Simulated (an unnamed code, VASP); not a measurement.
# KCdF3 (Pnma): VASP beside the unnamed code

Wanted: the spread between two codes on one cell, functional and k mesh. The cell is taken from a series of runs on this material, whose earlier steps may have relaxed, scaled, displaced or heated it; both programs get it as it stands.

Program: the unnamed code. Level of theory: plane waves, with VASP 6.6.1 beside it; PBEsol. Results are calculated unless marked as measured.

## Step 1: Starting point

The structure is orthorhombic, space group Pnma (No. 62). Conventional cell: a = 6.181 Å, b = 8.641 Å, c = 6.082 Å, α = 90.00°, β = 90.00°, γ = 90.00°. K has 8 F at 2.64 to 3.02 Å nearest. Nearest to Cd lie 6 F at 2.22 to 2.23 Å. Nearest to F lie 2 Cd at 2.23 Å and 3 K at 2.65 to 3.02 Å. Nearest to F lie 2 Cd at 2.22 Å and 2 K at 2.64 to 2.71 Å. Farther neighbours and most contacts between anions are not listed.

## Step 2: unnamed code: relaxation of cell and atoms, PBEsol

The unnamed code runs on its default PAW (the set named soft_2) files.

The relaxed volume is the usual yardstick between codes: in a stiff, nearly cubic crystal its relative difference is about their pressure difference at one cell divided by the bulk modulus.

The input, input.yaml:

```yaml
crystal:
  lattice:
    - [6.1810856, 0.0, 0.0]
    - [0.0, 8.6413687, 0.0]
    - [0.0, 0.0, 6.0820906]
  atoms:
    - { symbol: K, position: [0.04354267, 0.25, 0.98999991] }
    - { symbol: K, position: [0.54354267, 0.25, 0.51000009] }
    - { symbol: K, position: [0.45645733, 0.75, 0.48999991] }
    - { symbol: K, position: [0.95645733, 0.75, 0.01000009] }
    - { symbol: Cd, position: [0.0, 0.0, 0.5] }
    - { symbol: Cd, position: [0.5, 0.5, 0.0] }
    - { symbol: Cd, position: [0.5, 0.0, 0.0] }
    - { symbol: Cd, position: [0.0, 0.5, 0.5] }
    - { symbol: F, position: [0.29293116, 0.45719199, 0.70537481] }
    - { symbol: F, position: [0.79293116, 0.04280801, 0.79462519] }
    - { symbol: F, position: [0.20706884, 0.54280801, 0.20537481] }
    - { symbol: F, position: [0.70706884, 0.95719199, 0.29462519] }
    - { symbol: F, position: [0.70706884, 0.54280801, 0.29462519] }
    - { symbol: F, position: [0.20706884, 0.95719199, 0.20537481] }
    - { symbol: F, position: [0.79293116, 0.45719199, 0.79462519] }
    - { symbol: F, position: [0.29293116, 0.04280801, 0.70537481] }
    - { symbol: F, position: [0.47319185, 0.25, 0.08155843] }
    - { symbol: F, position: [0.97319185, 0.25, 0.41844157] }
    - { symbol: F, position: [0.02680815, 0.75, 0.58155843] }
    - { symbol: F, position: [0.52680815, 0.75, 0.91844157] }
basis:
  ecutwfc: 420
  xc_grid: 2
hamiltonian:
  xc: pbesol
kpoints:
  mp_grid: { grid: [5, 4, 5] }
scf:
  occupations: { method: fixed }
  max_iter: 100
relax:
  f_tol: 0.005
  max_steps: 60
  cell: {}
output:
  forces: true
  stress: true
checkpoint:
  write: "../cell.run"
  compress: false
  write_wavefunctions: false
  write_every: 100000
```

Started as:

```bash
$ dft run input.yaml --threads 4 --pin off --max-ram 6594MiB --backend cpu --events-out ev --progress --plain --runs-dir out
```

Numbers of over 12 decimals in the logs are rounded to 6 here.

What it wrote:

```text
Engine: dft, aarch64-unknown-linux-gnu
Pseudopotentials: kind: paw
Pseudopotential: K, paw, valence charge 9, recommended cutoff 420 eV (normal), K.paw
Pseudopotential: Cd, paw, valence charge 20, recommended cutoff 420 eV (normal), Cd.paw
Pseudopotential: F, paw, valence charge 7, recommended cutoff 420 eV (normal), F.paw
Functional definition: PBEsol
  exchange = pbesol_x
  correlation = pbesol_c
Crystal: 20 atoms, lattice volume = 324.863 Å³
Basis set: ecut = 420 eV, 6361 PW (Γ), exchange–correlation on 90×120×90 points (8 copies of the dense FFT grid, shifted against one another)
Bands: 120, of which v1, the nominal top of the filled ones, is band 100 counted from 1 (99 counted from 0)
Symmetry: 8 space group operations
Space group: Pnma (ITA 62), of the structure as read, at distance tolerance 6.9e-5 Å
k-points: 27 of 100
Non-local potential: K, projectors of the file, l = 0: 3, l = 1: 2, l = 2: 2
Non-local potential: Cd, projectors of the file, l = 0: 3, l = 1: 2, l = 2: 2, l = 3: 1
Non-local potential: F, projectors of the file, l = 0: 2, l = 1: 2, l = 2: 1
PAW form: soft (Blöchl's): semilocal exchange-correlation on the pseudo side does not see the compensation charge
PAW frozen core: K, regenerated for the run's functional, and the local potential with it (the file was generated under x = pbe(κ = 0.804, μ = 0.219515), c = pbe(β = 0.066725))
PAW frozen core: Cd, regenerated for the run's functional, and the local potential with it (the file was generated under x = pbe(κ = 0.804, μ = 0.219515), c = pbe(β = 0.066725))
PAW frozen core: F, regenerated for the run's functional, and the local potential with it (the file was generated under x = pbe(κ = 0.804, μ = 0.219515), c = pbe(β = 0.066725))
PAW one-centre angular grid: K, 110 points (default); XC on 64 Gauss nodes
PAW one-centre angular grid: Cd, 590 points (default); XC on 64 Gauss nodes
PAW one-centre angular grid: F, 110 points (default); XC on 64 Gauss nodes
Initial density: superposition of atomic densities (neutral atoms: chi_scale 0, normalization atom), corrected by the library's trained network
Initial wavefunctions: pseudopotential atomic-orbital guess
Functional: x = pbesol(κ = 0.804, μ = 0.123457), c = pbesol(β = 0.046)
SCF iter   1: F=—  HF=-48420.812817 eV  |F-HF|=—  |Δ(HF+E_count)|=         —  Δρ=1.28e-2  dr2=3.40e-1  ethr=1.77e-3  ⟨swp⟩=4.9  Hψ=9705  notcnv=0  defer=483
preconditioner: auto → Resta (q_TF=auto, 2.516 Å⁻¹)  ε∞=3.7  [insulator: Δε(μ)=3.121 eV  Ē_g=16.399 eV  n_scr=94 (ndim 8)  ℏωp=26.7 eV  f_vac=0.156  ε∞_Penn≈3.7]
SCF iter   2: F=—  HF=-48420.719178 eV  |F-HF|=—  |Δ(HF+E_count)|=   9.36e-2  Δρ=2.63e-3  dr2=1.03e-2  ethr=1.70e-4  ⟨swp⟩=2.3  Hψ=5832  notcnv=0  defer=486
SCF iter   3: F=—  HF=-48420.717319 eV  |F-HF|=—  |Δ(HF+E_count)|=   1.86e-3  Δρ=9.00e-4  dr2=1.85e-3  ethr=5.14e-6  ⟨swp⟩=2.1  Hψ=4876  notcnv=0  defer=486
SCF iter   4: F=—  HF=-48420.717456 eV  |F-HF|=—  |Δ(HF+E_count)|=   1.37e-4  Δρ=2.88e-4  dr2=2.06e-4  ethr=9.26e-7  ⟨swp⟩=2.0  Hψ=3143  notcnv=0  defer=474
SCF iter   5: F=—  HF=-48420.717527 eV  |F-HF|=—  |Δ(HF+E_count)|=   7.09e-5  Δρ=5.57e-5  dr2=8.23e-6  ethr=1.03e-7  ⟨swp⟩=3.0  Hψ=6146  notcnv=0  defer=422
SCF iter   6: F=—  HF=-48420.717337 eV  |F-HF|=—  |Δ(HF+E_count)|=   1.90e-4  Δρ=3.10e-5  dr2=2.04e-6  ethr=4.12e-9  ⟨swp⟩=2.0  Hψ=4979  notcnv=0  defer=421
SCF iter   7: F=—  HF=-48420.717338 eV  |F-HF|=—  |Δ(HF+E_count)|=   4.34e-7  Δρ=1.09e-5  dr2=2.56e-7  ethr=1.02e-9  ⟨swp⟩=2.0  Hψ=4972  notcnv=0  defer=421
SCF iter   8: F=-48420.717338 eV  HF=-48420.717338 eV  |F-HF|=1.59e-8  |Δ(HF+E_count)|=   1.77e-7  Δρ=1.98e-6  dr2=1.48e-8  ethr=5.00e-11  ⟨swp⟩=4.0  Hψ=9134  notcnv=0
SCF 1 converged in 8 iterations: F = -48420.717338 eV  dr2 = 1.48e-8
  greatest PAW one-centre occupation: 1.000 electrons in one spin orbital (limit 2), on the Cd atom at site 5 (counted from 0), in its partial waves of l = 1
relax step   1: F+E_penalty+E_count = -48420.71733793 eV  Δ(F+E_penalty+E_count) = +0.000e0 eV  max|allowed force component| = 1.439e-2 eV/Å  Δτ_max = 0.0000 Å  P = -0.516 GPa  Ω = 324.863 Å³  (8 SCF iters, dr2 threshold 1.00e-7 eV, accepted)
[...]
relax step   6: F+E_penalty+E_count = -48420.72280569 eV  Δ(F+E_penalty+E_count) = +6.252e-3 eV  max|allowed force component| = 2.987e-3 eV/Å  Δτ_max = 0.0000 Å  P = -0.051 GPa  Ω = 322.658 Å³  stress off target by 6.30e-2 GPa  SCF on the basis re-selected at this cell (its energy is not comparable with the rows above)  (5 SCF iters)
[...]
relax step   7: F+E_penalty+E_count = -48420.72374071 eV  Δ(F+E_penalty+E_count) = -9.350e-4 eV  max|allowed force component| = 3.294e-4 eV/Å  Δτ_max = 0.0026 Å  P = -0.003 GPa  Ω = 322.378 Å³  energy of the carried Pulay correction = +8.590e-4 eV  (7 SCF iters, dr2 threshold 9.92e-9 eV, accepted)
[...]
relax step   8: F+E_penalty+E_count = -48420.72291871 eV  Δ(F+E_penalty+E_count) = +8.220e-4 eV  max|allowed force component| = 3.222e-4 eV/Å  Δτ_max = 0.0000 Å  P = -0.006 GPa  Ω = 322.378 Å³  stress off target by 1.19e-2 GPa  SCF on the basis re-selected at this cell (its energy is not comparable with the rows above)  (4 SCF iters)
basis re-selected at this cell: Δ(F+E_penalty+E_count) = +8.220e-4 eV, ΔP = -0.003 GPa vs the last step (what re-selecting the basis moved, of the pressure what is left beyond the Pulay correction that the steps carried, after the strain that the cell walked since its last selection, with what the two solves' SCF thresholds leave and, on support functions, any second-order correction that the steps lacked; it is no m [...]
SCF converged after 4 iterations
Free energy (F): -48420.722919 eV
Harris-Foulkes:  -48420.722919 eV  (|F-HF|=7.28e-11)
Internal energy: -48420.722919 eV  (E = F + TS)
E sigma→0 (E₀):  -48420.722919 eV
Fermi energy:    3.927340 eV
--- Per-component energies (eV) ---
  E_band       = -2719.175049
  E_kinetic    = 5509.347298
  E_local      = -24820.655280  (includes V_loc(G=0)·N_el)
  E_nonlocal   = 1100.466676
  E_hartree    = 10664.169529
  E_xc         = -2176.299988
  E_vxc        = -2751.592717  (∫ρ·V_xc dr)
  E_paw        = -21438.390230  (= ΣΔE_a)
  E_vpaw       = -3085.103630  (= ΣTr[D̂ρ^β])
  E_aug_tail   = 0.024417  (compensation charges beyond the density's cutoff)
  E_ewald      = -17261.694031
  E_core_change = 2.308691  (= ΣΔE_core)
  E_smearing   = -0.000000  (= −TS)
  E_closure    = -0.000000  (closes the sum)
  Σ components = -48420.722919   (vs F -48420.722919, Δ=0.00e0)
--- Forces (eV/Å), atoms counted from 1 ---
  atom   1  K      0.00008414     0.00000000    -0.00001980
  atom   2  K      0.00008414    -0.00000000     0.00001980
  atom   3  K     -0.00008414     0.00000000    -0.00001980
  atom   4  K     -0.00008414    -0.00000000     0.00001980
  atom   5  Cd     0.00000000    -0.00000000     0.00000000
  atom   6  Cd     0.00000000     0.00000000     0.00000000
  atom   7  Cd     0.00000000    -0.00000000     0.00000000
  atom   8  Cd    -0.00000000     0.00000000     0.00000000
  atom   9  F     -0.00031061     0.00004596    -0.00032221
  atom  10  F     -0.00031061    -0.00004596     0.00032221
  atom  11  F      0.00031061    -0.00004596    -0.00032221
  atom  12  F      0.00031061     0.00004596     0.00032221
  atom  13  F      0.00031061    -0.00004596     0.00032221
  atom  14  F      0.00031061     0.00004596    -0.00032221
  atom  15  F     -0.00031061     0.00004596     0.00032221
  atom  16  F     -0.00031061    -0.00004596    -0.00032221
  atom  17  F     -0.00007227     0.00000000     0.00015596
  atom  18  F     -0.00007227    -0.00000000    -0.00015596
  atom  19  F      0.00007227     0.00000000     0.00015596
  atom  20  F      0.00007227    -0.00000000    -0.00015596
  max |Σ_I F_I| component: 5.42e-20 eV/Å
--- Stress (GPa, compression-positive) ---
       -0.002656       0.000000      -0.000000
        0.000000      -0.011918       0.000000
       -0.000000       0.000000      -0.003678
  P = ⅓ Tr σ = -0.0061 GPa (-0.061 kbar)
--- Relaxed structure (6 steps of the walk, 6 accepted, 2 SCFs on fresh bases) ---
  F+E_penalty+E_count = -48420.72291871 eV   max|allowed force component| = 3.222e-4 eV/Å   (the final SCF, on the basis selected at the relaxed cell)
  cell:  # Å, volume = 322.3785 Å³
    - [6.178722, 0, 0]
    - [0, 8.614768, -3.492745588285515e-18]
    - [0, -2.4583137056404975e-18, 6.056528]
  atoms:
    - { symbol: K, position: [0.044311, 0.250000, 0.988477] }
    - { symbol: K, position: [0.544311, 0.250000, 0.511523] }
    - { symbol: K, position: [0.455689, 0.75, 0.488477] }
    - { symbol: K, position: [0.955689, 0.75, 0.011523] }
    - { symbol: Cd, position: [0, 0, 0.5] }
    - { symbol: Cd, position: [0.5, 0.500000, 0] }
    - { symbol: Cd, position: [0.5, 0, 0] }
    - { symbol: Cd, position: [0, 0.500000, 0.5] }
    - { symbol: F, position: [0.290403, 0.455699, 0.707777] }
    - { symbol: F, position: [0.790403, 0.044301, 0.792223] }
    - { symbol: F, position: [0.209597, 0.544301, 0.207777] }
    - { symbol: F, position: [0.709597, 0.955699, 0.292223] }
    - { symbol: F, position: [0.709597, 0.544301, 0.292223] }
    - { symbol: F, position: [0.209597, 0.955699, 0.207777] }
    - { symbol: F, position: [0.790403, 0.455699, 0.792223] }
    - { symbol: F, position: [0.290403, 0.044301, 0.707777] }
    - { symbol: F, position: [0.472322, 0.250000, 0.083275] }
    - { symbol: F, position: [0.972322, 0.250000, 0.416725] }
    - { symbol: F, position: [0.027678, 0.75, 0.583275] }
    - { symbol: F, position: [0.527678, 0.75, 0.916725] }
```

It took 2.1 min on 4 threads of Arm Neoverse V2, shared host.

[end of part 1 of 2]

[Lines on the potential files, build, host, timing and source positions are cut from VASP's logs without a mark.]

[Logs are printed without paths, hosts, clocks, repeated set-up lines and the standing remarks that a program may print on its own settings, such as how far it seeks lower states.]

[Hosts, paths, dates, database ids (printed as entryN), source tags and the programs' standing remarks are cut or masked in the printed files.]

[VASP runs that did not converge can be left out without a line of their own.]
